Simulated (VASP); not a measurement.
# BaIrO3 (Pm-3m) in VASP: single point with PBE

Aim: the single point of BaIrO3 with PBE.

All numbers are computed with VASP 6.6.1; they aren't measurements. Logs are shortened: lines on timing, memory, paths and dates and some standing lists are left out, and cuts for length are marked.

### 1 The structure

Symmetry: Pm-3m, No. 221, cubic system. Conventional cell: a = 4.060 Å, b = 4.060 Å, c = 4.060 Å, α = 90.00°, β = 90.00°, γ = 90.00°. Ba (site symmetry m-3m) has 12 O at 2.87 Å as nearest neighbours. Around Ir (site symmetry m-3m) lie 6 O at 2.03 Å. O (site symmetry 4/mmm) is surrounded by 2 Ir at 2.03 Å.

Measurements of this composition are mostly on another form, of space group No. 12.

### 2 Single point, PBE, collinear spin, typed start

INCAR reads:

```
  PREC = Accurate
  ENCUT = 520
  EDIFF = 1E-6
  ISMEAR = 0
  SIGMA = 0.1
  LREAL = F
  LASPH = T
  NELM = 150
  ALGO = Normal
  ISIF = 2
  LWAVE = F
  LCHARG = T
  ISPIN = 2
  MAGMOM = 0 0.43 0.11 0.11 0.11
  LORBIT = 11
  LMAXMIX = 4
  GGA = PE
  LELF = T
  LVHAR = T
  NBANDS = 30
```

KPOINTS reads:

```
Automatic mesh
0
Gamma
  10 10 10
```

POSCAR reads:

```
BaIrO3
1.0
    4.0600477517      0.0000000000      0.0000000000
    0.0000000000      4.0600477517      0.0000000000
    0.0000000000      0.0000000000      4.0600477517
Ba Ir O
1 1 3
Direct
    0.5000000000      0.5000000000      0.5000000000
    0.0000000000      0.0000000000      0.0000000000
    0.5000000000      0.0000000000      0.0000000000
    0.0000000000      0.5000000000      0.0000000000
    0.0000000000      0.0000000000      0.5000000000
```

Potentials or basis: VASP PAW PBE potentials, release 64 (Ba_sv, Ir, O).

The run is started by

```sh
cat potpaw_PBE.64/Ba_sv/POTCAR potpaw_PBE.64/Ir/POTCAR potpaw_PBE.64/O/POTCAR > POTCAR
mpirun -np 1 vasp_std > vasp.out
```

OUTCAR:

```text
PREC = Accurate
   ENCUT = 520
   EDIFF = 1E-6
   ISMEAR = 0
   LREAL = F
   LASPH = T
   NELM = 150
   ISIF = 2
   ISPIN = 2
   LORBIT = 11
   GGA = PE

 ion  position               nearest neighbor table
   1  0.500  0.500  0.500-   3 2.87   4 2.87   5 2.87   3 2.87   4 2.87   3 2.87   5 2.87   3 2.87
                             4 2.87   5 2.87   4 2.87   5 2.87   2 3.52   2 3.52   2 3.52   2 3.52
   2  0.000  0.000  0.000-   3 2.03   4 2.03   5 2.03   5 2.03   4 2.03   3 2.03   1 3.52   1 3.52
                             1 3.52   1 3.52   1 3.52   1 3.52   1 3.52   1 3.52
   3  0.500  0.000  0.000-   2 2.03   2 2.03   1 2.87   1 2.87   1 2.87   1 2.87
   4  0.000  0.500  0.000-   2 2.03   2 2.03   1 2.87   1 2.87   1 2.87   1 2.87
   5  0.000  0.000  0.500-   2 2.03   2 2.03   1 2.87   1 2.87   1 2.87   1 2.87

  LATTYP: Found a simple cubic cell.
 ALAT       =     4.0600477517

  Lattice vectors:

 A1 = (   4.0600477517,   0.0000000000,   0.0000000000)
 A2 = (   0.0000000000,   4.0600477517,   0.0000000000)
 A3 = (   0.0000000000,   0.0000000000,   4.0600477517)

Analysis of symmetry for initial positions (statically):
=====================================================================
 Subroutine PRICEL returns:
 Original cell was already a primitive cell.

 Routine SETGRP: Setting up the symmetry group for a
 simple cubic supercell.

 Subroutine GETGRP returns: Found 48 space group operations
 (whereof 48 operations were pure point group operations)
 out of a pool of 48 trial point group operations.

The static configuration has the point symmetry O_h .

Analysis of symmetry for dynamics (positions and initial velocities):
=====================================================================
 Subroutine PRICEL returns:
 Original cell was already a primitive cell.

 Routine SETGRP: Setting up the symmetry group for a
 simple cubic supercell.

 Subroutine GETGRP returns: Found 48 space group operations
 (whereof 48 operations were pure point group operations)
 out of a pool of 48 trial point group operations.

The dynamic configuration has the point symmetry O_h .

Analysis of structural, dynamic, and magnetic symmetry:
=====================================================================
 Subroutine PRICEL returns:
 Original cell was already a primitive cell.

 Routine SETGRP: Setting up the symmetry group for a
 simple cubic supercell.

 Subroutine GETGRP returns: Found 48 space group operations
 (whereof 48 operations were pure point group operations)
 out of a pool of 48 trial point group operations.

The overall configuration has the point symmetry O_h .

 Subroutine INISYM returns: Found 48 space group operations
 (whereof 48 operations are pure point group operations),
 and found     1 'primitive' translations

----------------------------------------------------------------------------------------

                                     Primitive cell

  volume of cell :      66.9258

  direct lattice vectors                    reciprocal lattice vectors
     4.060047752  0.000000000  0.000000000     0.246302522  0.000000000  0.000000000
     0.000000000  4.060047752  0.000000000     0.000000000  0.246302522  0.000000000
     0.000000000  0.000000000  4.060047752     0.000000000  0.000000000  0.246302522

  length of vectors
     4.060047752  4.060047752  4.060047752     0.246302522  0.246302522  0.246302522

  position of ions in fractional coordinates (direct lattice)
     0.500000000  0.500000000  0.500000000
     0.000000000  0.000000000  0.000000000
     0.500000000  0.000000000  0.000000000
     0.000000000  0.500000000  0.000000000
     0.000000000  0.000000000  0.500000000

  ion indices of the primitive-cell ions
   primitive index   ion index
                 1           1
                 2           2
                 3           3
                 4           4
                 5           5

----------------------------------------------------------------------------------------

 KPOINTS: Automatic mesh

[... 26 lines left out ...]
  0.200000  0.000000  0.000000      6.000000
  0.300000  0.000000  0.000000      6.000000
  0.400000  0.000000  0.000000      6.000000
  0.500000  0.000000  0.000000      3.000000
[... 16 lines left out ...]
  0.200000  0.100000  0.100000     24.000000
  0.300000  0.100000  0.100000     24.000000
 [... further k-points ...]
   k-points           NKPTS =     56   k-points in BZ     NKDIM =     56   number of bands    NBANDS=     30
   number of dos      NEDOS =    301   number of ions     NIONS =      5
   total plane-waves  NPLWV =  27000
   dimension x,y,z NGX =    30 NGY =   30 NGZ =   30
   dimension x,y,z NGXF=    60 NGYF=   60 NGZF=   60
   ions per type =               1   1   3
   NGX,Y,Z   is equivalent  to a cutoff of  12.28, 12.28, 12.28 a.u.
   NGXF,Y,Z  is equivalent  to a cutoff of  24.57, 24.57, 24.57 a.u.
 SYSTEM =  unknown system
   PREC   = accura    normal or accurate (medium, high low for compatibility)
   ISTART =      0    job   : 0-new  1-cont  2-samecut
   ICHARG =      2    charge: 1-file 2-atom 10-const
   ISPIN  =      2    spin polarized calculation?
   LNONCOLLINEAR =      F non collinear calculations
   LSORBIT =      F    spin-orbit coupling
   LASPH  =      T    aspherical Exc in radial PAW
   ENCUT  =  520.0 eV  38.22 Ry    6.18 a.u.   7.55  7.55  7.55*2*pi/ulx,y,z
   NELM   =    150;   NELMIN=  2; NELMDL= -5     # of ELM steps
   EDIFF  = 0.1E-05   stopping-criterion for ELM
   LREAL  =      F    real-space projection
   EDIFFG = 0.1E-04   stopping-criterion for IOM
   NSW    =      0    number of steps for IOM
   IBRION =     -1    ionic relax: 0-MD 1-quasi-New 2-CG
   NFREE  =      0    steps in history (QN), initial steepest desc. (CG)
   ISIF   =      2    stress and relaxation
   ISYM   =      2    0-nonsym 1-usesym 2-fastsym
   POTIM  = 0.5000    time-step for ionic-motion
   TEBEG  =    0.0;   TEEND  =   0.0 temperature during run
   PSTRESS=    0.0 pullay stress
   NELECT =      37.0000    total number of electrons
   NUPDOWN=      -1.0000    fix difference up-down
   EMIN   =  10.00;   EMAX   =-10.00  energy-range for DOS
   EFERMI =   0.00;   METHOD = LEGACY
   ISMEAR =     0;   SIGMA  =   0.10  broadening in eV -4-tet -1-fermi 0-gaus
   EFERMI_NEDOS =   21; number of points for ismear=-14 and -15
   IALGO  =     38    algorithm
   IMIX   =      4    mixing-type and parameters
     AMIX     =   0.40;   BMIX     =  1.00
     AMIX_MAG =   1.60;   BMIX_MAG =  1.00
  volume/ion in A,a.u.               =      13.39        90.33
  Fermi-wavevector in a.u.,A,eV,Ry     =   1.343624  2.539080 24.562926  1.805324
  Thomas-Fermi vector in A             =   2.471683
   LORBIT       =     11    0 simple, 1 ext, 2 COOP (PROOUT), +10 PAW based schemes
   GGA     = PE    functional components
   LHFCALC =     F    Hartree Fock is set to
   AEXX    =    0.0000 exact exchange contribution
   IVDW    =     0    specifies the selected vdW correction
   LEPSILON=     F    determine dielectric tensor
   LRPA    =     F    only Hartree local field effects (RPA)
 spin polarized calculation
 Gauss-broadening in eV      SIGMA  =   0.10
  energy-cutoff  :      520.00
  volume of cell :       66.93
 maximum number of plane-waves:      1856
   NGX = 15   NGY = 15   NGZ = 15

 number of electron      36.9999976 magnetization       0.0006985

 Free energy of the ion-electron system (eV)
  ---------------------------------------------------
  ext. energy  EPLUGINS =         0.00000000
  ---------------------------------------------------
  free energy    TOTEN  =       -32.88814802 eV

  energy without entropy =      -32.86475119  energy(sigma->0) =      -32.87644961

 E-fermi :   5.0007     XC(G=0): -11.3697

 val. band max:        4.9973274499   @ k =   0.4000   0.3000   0.2000
 cond. band min:       5.0244434291   @ k =   0.5000   0.3000   0.2000
 fundamental gap:      0.0271159793
 Fermi energy:         5.0007428929

 spin component 1

 k-point     1 :       0.0000    0.0000    0.0000
  band No.  band energies     occupation
      1     -21.4692      1.00000
      2     -14.1564      1.00000
      3     -13.4178      1.00000
      4     -13.4178      1.00000
      5      -6.6419      1.00000
      6      -6.6419      1.00000
[... 781 lines left out ...]
     29      18.3742      0.00000
     30      19.4696      0.00000

 [... further k-points ...]

 spin component 2

 k-point     1 :       0.0000    0.0000    0.0000
  band No.  band energies     occupation
      1     -21.4692      1.00000
      2     -14.1563      1.00000
      3     -13.4176      1.00000
      4     -13.4176      1.00000
      5      -6.6419      1.00000
      6      -6.6419      1.00000
[... 781 lines left out ...]
     29      18.3743      0.00000
     30      19.4693      0.00000

 [... further k-points ...]

------------------------ aborting loop because EDIFF is reached ----------------------------------------

  FORCE on cell =-STRESS in cart. coord.  units (eV):
  Direction    XX          YY          ZZ          XY          YZ          ZX
  --------------------------------------------------------------------------------------
  -------------------------------------------------------------------------------------
  Total        1.0555508      1.0555508      1.0555508     -0.0000000     -0.0000000      0.0000000
  in kB       25.2694802     25.2694802     25.2694802     -0.0000000     -0.0000000      0.0000000
  external PRESSURE =      25.2694802 kB  Pullay stress =       0.0000000 kB

 VOLUME and BASIS-vectors are now :
 -----------------------------------------------------------------------------
  energy-cutoff  :      520.00
  volume of cell :       66.93
      direct lattice vectors                 reciprocal lattice vectors
     4.060047752  0.000000000  0.000000000     0.246302522  0.000000000  0.000000000
     0.000000000  4.060047752  0.000000000     0.000000000  0.246302522  0.000000000
     0.000000000  0.000000000  4.060047752     0.000000000  0.000000000  0.246302522

 POSITION                                       TOTAL-FORCE (eV/Angst)
 -----------------------------------------------------------------------------------
      2.03002      2.03002      2.03002         0.000000      0.000000      0.000000
      0.00000      0.00000      0.00000         0.000000      0.000000      0.000000
      2.03002      0.00000      0.00000         0.000000      0.000000      0.000000
      0.00000      2.03002      0.00000         0.000000      0.000000      0.000000
      0.00000      0.00000      2.03002         0.000000      0.000000      0.000000
 -----------------------------------------------------------------------------------
    total drift:                                0.000000     -0.000000      0.000000

  FREE ENERGIE OF THE ION-ELECTRON SYSTEM (eV)
  ---------------------------------------------------
  free  energy   TOTEN  =       -32.8881480202 eV

  energy  without entropy=      -32.8647511901  energy(sigma->0) =      -32.87644961

 total charge

# of ion       s       p       d       tot
------------------------------------------
    1        2.002   5.638   0.300   7.940
    2        0.551   0.727   6.805   8.083
    3        1.551   3.442   0.000   4.993
    4        1.551   3.442   0.000   4.993
    5        1.551   3.442   0.000   4.993
--------------------------------------------------
tot          7.206  16.689   7.106  31.001

 magnetization (x)

# of ion       s       p       d       tot
------------------------------------------
    1       -0.000   0.000   0.000   0.000
    2        0.000   0.000   0.000   0.000
    3        0.000   0.000   0.000   0.000
    4        0.000   0.000   0.000   0.000
    5        0.000   0.000   0.000   0.000
--------------------------------------------------
tot          0.000   0.000   0.000   0.001
```

Run time: 3.9 min. Hardware: 1 thread of Intel Xeon Platinum 8488C (Sapphire Rapids), shared host; peak memory 0.32 GiB.

What came out:

- Free energy: -32.8881 eV
- Pressure: 2.5 GPa
- Band gap on the k mesh: none (metal or under the smearing width)
- Net moment: 0.00 μB per cell
- Valence electrons inside the program's atomic spheres: Ba 7.94; Ir 8.08; O 4.99

Spin-orbit coupling is left out, which matters for the levels of Ba, Ir.
